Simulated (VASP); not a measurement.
# PbF2 (Fluorocronite) (Fm-3m) in VASP: vibrations by perturbation theory with RPBE

Aim: the vibrations by perturbation theory of PbF2 (Fluorocronite) with RPBE.

All numbers are computed with VASP 6.6.1; they aren't measurements. Logs are shortened: lines on timing, memory, paths and dates and some standing lists are left out, and cuts for length are marked.

## Step 1: The cell of the first run

The structure is cubic, space group Fm-3m (No. 225). The conventional cell has a = 6.099 Å, b = 6.099 Å, c = 6.099 Å, α = 90.00°, β = 90.00°, γ = 90.00°. Pb (site symmetry m-3m) has 8 F at 2.64 Å within 3.5 Å. F (site symmetry -43m) has 4 Pb at 2.64 Å and 6 F at 3.05 Å within 3.5 Å.

## Step 2: Vibrations by perturbation theory, RPBE

INCAR

```
PREC     = Accurate       # precision mode
ENCUT    = 520            # plane-wave cutoff, eV
EDIFF    = 1E-8           # SCF threshold, eV
ISMEAR   = 0              # smearing method
SIGMA    = 0.01           # smearing width, eV
LREAL    = F              # projectors in reciprocal space
LASPH    = T              # aspherical terms in the spheres
NELM     = 80             # most SCF steps
ALGO     = Normal         # electronic algorithm
ISIF     = 2              # what is computed and relaxed
LWAVE    = F              # write WAVECAR
LCHARG   = T              # write CHGCAR
GGA      = RP             # functional
NBANDS   = 21             # bands
IBRION   = 8              # ionic algorithm
NSW      = 1              # ionic steps
LEPSILON = T              # dielectric tensor by DFPT
```

KPOINTS

```
regular mesh
0
Gamma
  6 6 6
```

POSCAR

```
PbF2
1.0
    0.0000000000      3.0492964549      3.0492964549
    3.0492964549      0.0000000000      3.0492964549
    3.0492964549      3.0492964549      0.0000000000
Pb F
1 2
Direct
    0.0000000000      0.0000000000      0.0000000000
    0.2500000000      0.2500000000      0.2500000000
    0.7500000000      0.7500000000      0.7500000000
```

Potentials or basis: VASP PAW PBE potentials, release 64 (Pb_d, F).

On the command line:

```bash
cat potpaw_PBE.64/Pb_d/POTCAR potpaw_PBE.64/F/POTCAR > POTCAR
mpirun -np 1 vasp_std > vasp.out
```

OUTCAR:

```text
PREC = Accurate
   ENCUT = 520
   EDIFF = 1E-8
   ISMEAR = 0
   LREAL = F
   LASPH = T
   NELM = 80
   ISIF = 2
   GGA = RP
   IBRION = 8
   NSW = 1
   LEPSILON = T

 ion  position               nearest neighbor table
   1  0.000  0.000  0.000-   3 2.64   3 2.64   3 2.64   2 2.64   2 2.64   2 2.64   3 2.64   2 2.64

   2  0.250  0.250  0.250-   1 2.64   1 2.64   1 2.64   1 2.64
   3  0.750  0.750  0.750-   1 2.64   1 2.64   1 2.64   1 2.64

  LATTYP: Found a face centered cubic cell.
 ALAT       =     6.0985929098

  Lattice vectors:

 A1 = (   0.0000000000,   3.0492964549,   3.0492964549)
 A2 = (   3.0492964549,   0.0000000000,   3.0492964549)
 A3 = (   3.0492964549,   3.0492964549,   0.0000000000)

Analysis of symmetry for initial positions (statically):
=====================================================================
 Subroutine PRICEL returns:
 Original cell was already a primitive cell.

 Routine SETGRP: Setting up the symmetry group for a
 face centered cubic supercell.

 Subroutine GETGRP returns: Found 48 space group operations
 (whereof 48 operations were pure point group operations)
 out of a pool of 48 trial point group operations.

The static configuration has the point symmetry O_h .

Analysis of symmetry for dynamics (positions and initial velocities):
=====================================================================
 Subroutine PRICEL returns:
 Original cell was already a primitive cell.

 Routine SETGRP: Setting up the symmetry group for a
 face centered cubic supercell.

 Subroutine GETGRP returns: Found 48 space group operations
 (whereof 48 operations were pure point group operations)
 out of a pool of 48 trial point group operations.

The dynamic configuration has the point symmetry O_h .

 Subroutine INISYM returns: Found 48 space group operations
 (whereof 48 operations are pure point group operations),
 and found     1 'primitive' translations

----------------------------------------------------------------------------------------

                                     Primitive cell

  volume of cell :      56.7060

  direct lattice vectors                    reciprocal lattice vectors
     0.000000000  3.049296455  3.049296455    -0.163972250  0.163972250  0.163972250
     3.049296455  0.000000000  3.049296455     0.163972250 -0.163972250  0.163972250
     3.049296455  3.049296455  0.000000000     0.163972250  0.163972250 -0.163972250

  length of vectors
     4.312356402  4.312356402  4.312356402     0.284008268  0.284008268  0.284008268

  position of ions in fractional coordinates (direct lattice)
     0.000000000  0.000000000  0.000000000
     0.250000000  0.250000000  0.250000000
     0.750000000  0.750000000  0.750000000

  ion indices of the primitive-cell ions
   primitive index   ion index
                 1           1
                 2           2
                 3           3

----------------------------------------------------------------------------------------

 KPOINTS: regular mesh

[... 541 lines left out ...]

--------------------------------------- Ionic step        3  -------------------------------------------

------------------------ aborting loop because EDIFF is reached ----------------------------------------

 PIEZOELECTRIC TENSOR FIELD DIRECTION 3  (e Angst)
 -----------------------------------------------------------------------------
     0.00063  0.00000  0.00000           ( -0.00002  0.00000  0.00000)
     0.00000  0.00063  0.00000           (  0.00000 -0.00002 -0.00000)
     0.00000  0.00000 -0.00159           (  0.00000 -0.00000 -0.00002)

 PIEZOELECTRIC TENSOR FIELD DIRECTION 3  (C/m^2)
 -----------------------------------------------------------------------------
     0.00018  0.00000  0.00000
     0.00000  0.00018  0.00000
     0.00000  0.00000 -0.00045

--------------------------------------- Ionic step        4  -------------------------------------------

------------------------ aborting loop because EDIFF is reached ----------------------------------------

[... ionic steps 5 to 6 ...]

--------------------------------------- Ionic step        7  -------------------------------------------

 Free energy of the ion-electron system (eV)
  ---------------------------------------------------
  ---------------------------------------------------
  free energy    TOTEN  =        -0.53964213 eV

  energy without entropy =       -0.53964213

------------------------ aborting loop because EDIFF is reached ----------------------------------------

 INTERNAL STRAIN TENSOR  FOR ION    2  DIRECTION 1   (eV/Angst):
 -----------------------------------------------------------------------------
     0.00564  0.00000  0.00000
     0.00000 -0.00298 -1.61570
     0.00000 -1.61570 -0.00298

 MACROSCOPIC STATIC DIELECTRIC TENSOR (including local field effects in DFT)
 ------------------------------------------------------
           3.188920     0.000000     0.000000
           0.000000     3.188920     0.000000
           0.000000    -0.000000     3.188920
 ------------------------------------------------------

 PIEZOELECTRIC TENSOR (including local field effects)  for field in x, y, z        (e  Angst)
          XX          YY          ZZ          XY          YZ          ZX
  --------------------------------------------------------------------------------
  x     0.00000     0.00000     0.00000     0.00000     0.00000     0.00000
  y     0.00000     0.00000     0.00000     0.00000     0.00000     0.00000
  z     0.00000     0.00000     0.00000     0.00000     0.00000     0.00000

 PIEZOELECTRIC TENSOR (including local field effects)  for field in x, y, z        (C/m^2)
          XX          YY          ZZ          XY          YZ          ZX
  --------------------------------------------------------------------------------
  x     0.00000     0.00000     0.00000     0.00000     0.00000     0.00000
  y     0.00000     0.00000     0.00000     0.00000     0.00000     0.00000
  z     0.00000     0.00000     0.00000     0.00000     0.00000     0.00000

 BORN EFFECTIVE CHARGES (including local field effects) (in |e|, cummulative output)
 ---------------------------------------------------------------------------------
 ion    1
    1     3.13278     0.00000     0.00000
    2     0.00000     3.13278     0.00000
    3     0.00000     0.00000     3.13278
 ion    2
    1    -1.56639     0.00000     0.00000
    2     0.00000    -1.56639     0.00000
    3     0.00000     0.00000    -1.56639
 ion    3
    1    -1.56639     0.00000     0.00000
    2     0.00000    -1.56639     0.00000
    3     0.00000     0.00000    -1.56639

 INTERNAL STRAIN TENSOR FOR ION    3 for displacements in x,y,z  (eV/Angst):
          X           Y           Z          XY          YZ          ZX
  --------------------------------------------------------------------------------
  x     0.00000     0.00000     0.00000     0.00000     1.61570     0.00000
  y     0.00000     0.00000     0.00000     0.00000     0.00000     1.61570
  z     0.00000     0.00000     0.00000     1.61570     0.00000     0.00000

 SECOND DERIVATIVES (NOT SYMMETRIZED)
 ------------------------------------
               1X          1Y          1Z          2X          2Y          2Z          3X          3Y          3Z
  1X    -0.601046    0.000000    0.000000    0.300523    0.000000    0.000000    0.300523    0.000000    0.000000
  1Y     0.000000   -0.601046    0.000000    0.000000    0.300523    0.000000    0.000000    0.300523    0.000000
  1Z     0.000000    0.000000   -0.601046    0.000000    0.000000    0.300523    0.000000    0.000000    0.300523
  2X     0.296167    0.000000    0.000000   -1.915861    0.000000    0.000000    1.619694    0.000000    0.000000
  2Y     0.000000    0.296167   -0.000000    0.000000   -1.915861    0.000000    0.000000    1.619694    0.000000
  2Z     0.000000   -0.000000    0.296167    0.000000    0.000000   -1.915861    0.000000    0.000000    1.619694
  3X     0.296167    0.000000    0.000000    1.619694    0.000000    0.000000   -1.915861    0.000000    0.000000
  3Y     0.000000    0.296167   -0.000000    0.000000    1.619694    0.000000    0.000000   -1.915861    0.000000
  3Z     0.000000   -0.000000    0.296167    0.000000    0.000000    1.619694    0.000000    0.000000   -1.915861

 Eigenvectors and eigenvalues of the dynamical matrix
 ----------------------------------------------------

   1 f  =    6.744125 THz    42.374584 2PiTHz  224.959780 cm-1    27.891445 meV
             X         Y         Z           dx          dy          dz
      0.000000  0.000000  0.000000     0.000000   -0.000000    0.000000
      1.524648  1.524648  1.524648     0.707102   -0.002578   -0.000000
      4.573945  4.573945  4.573945    -0.707102    0.002578    0.000000
[... 43 lines left out ...]
   9 f/i=    0.005645 THz     0.035467 2PiTHz    0.188291 cm-1     0.023345 meV
             X         Y         Z           dx          dy          dz
      0.000000  0.000000  0.000000    -0.546402   -0.737891    0.008583
      1.524648  1.524648  1.524648    -0.166667   -0.225076    0.002618
      4.573945  4.573945  4.573945    -0.166667   -0.225076    0.002618

--------------------------------------------------------------------------------------------------------

 MACROSCOPIC STATIC DIELECTRIC TENSOR IONIC CONTRIBUTION
 ------------------------------------------------------
          52.357843    -0.000000     0.000000
          -0.000000    52.357843     0.000000
           0.000000     0.000000    52.357843
 ------------------------------------------------------

 ELASTIC MODULI CONTR FROM IONIC RELAXATION (kBar)
 Direction    XX          YY          ZZ          XY          YZ          ZX
 --------------------------------------------------------------------------------
 XX           0.0000      0.0000      0.0000      0.0000      0.0000      0.0000
 YY           0.0000      0.0000      0.0000      0.0000      0.0000      0.0000
 ZZ           0.0000      0.0000      0.0000      0.0000      0.0000      0.0000
 XY           0.0000      0.0000      0.0000    -41.7229      0.0000      0.0000
 YZ           0.0000      0.0000      0.0000      0.0000    -41.7229     -0.0000
 ZX           0.0000      0.0000      0.0000      0.0000     -0.0000    -41.7229
 --------------------------------------------------------------------------------

 PIEZOELECTRIC TENSOR IONIC CONTR  for field in x, y, z        (C/m^2)
          XX          YY          ZZ          XY          YZ          ZX
  --------------------------------------------------------------------------------
  x     0.00000     0.00000     0.00000    -0.00000    -0.00000    -0.00000
  y     0.00000     0.00000     0.00000    -0.00000    -0.00000     0.00000
  z     0.00000     0.00000     0.00000     0.00000    -0.00000     0.00000
```

Wall time 7.2 min (1 thread of AMD EPYC 7R43 (Zen 3), shared host); peak memory 0.29 GiB.

What came out:

```yaml
Electronic_dielectric_tensor_diagonal: 3.19
Born_charges_mean_of_the_diagonal: Pb +3.13; F -1.57 e
Highest_phonon_frequency_at_Γ_LO-TO_splitting_left_out: 225 cm⁻¹
```

Phonon frequencies in cm⁻¹ (negative: imaginary):
```tsv
q point	frequencies
(0.000, 0.000, 0.000)	0 0 0 71 71 71 225 225 225
```

Electronic dielectric tensor:
```
3.19 0.00 0.00
0.00 3.19 0.00
0.00 0.00 3.19
```

Born effective charge tensors (e):
atom 1, Pb
```
3.13 0.00 0.00
0.00 3.13 0.00
0.00 0.00 3.13
```
atom 2, F
```
-1.57  0.00  0.00
 0.00 -1.57  0.00
 0.00  0.00 -1.57
```
atom 3, F
```
-1.57  0.00  0.00
 0.00 -1.57  0.00
 0.00  0.00 -1.57
```

Caveat: spin-orbit coupling is left out, which moves the levels of the heavy elements.
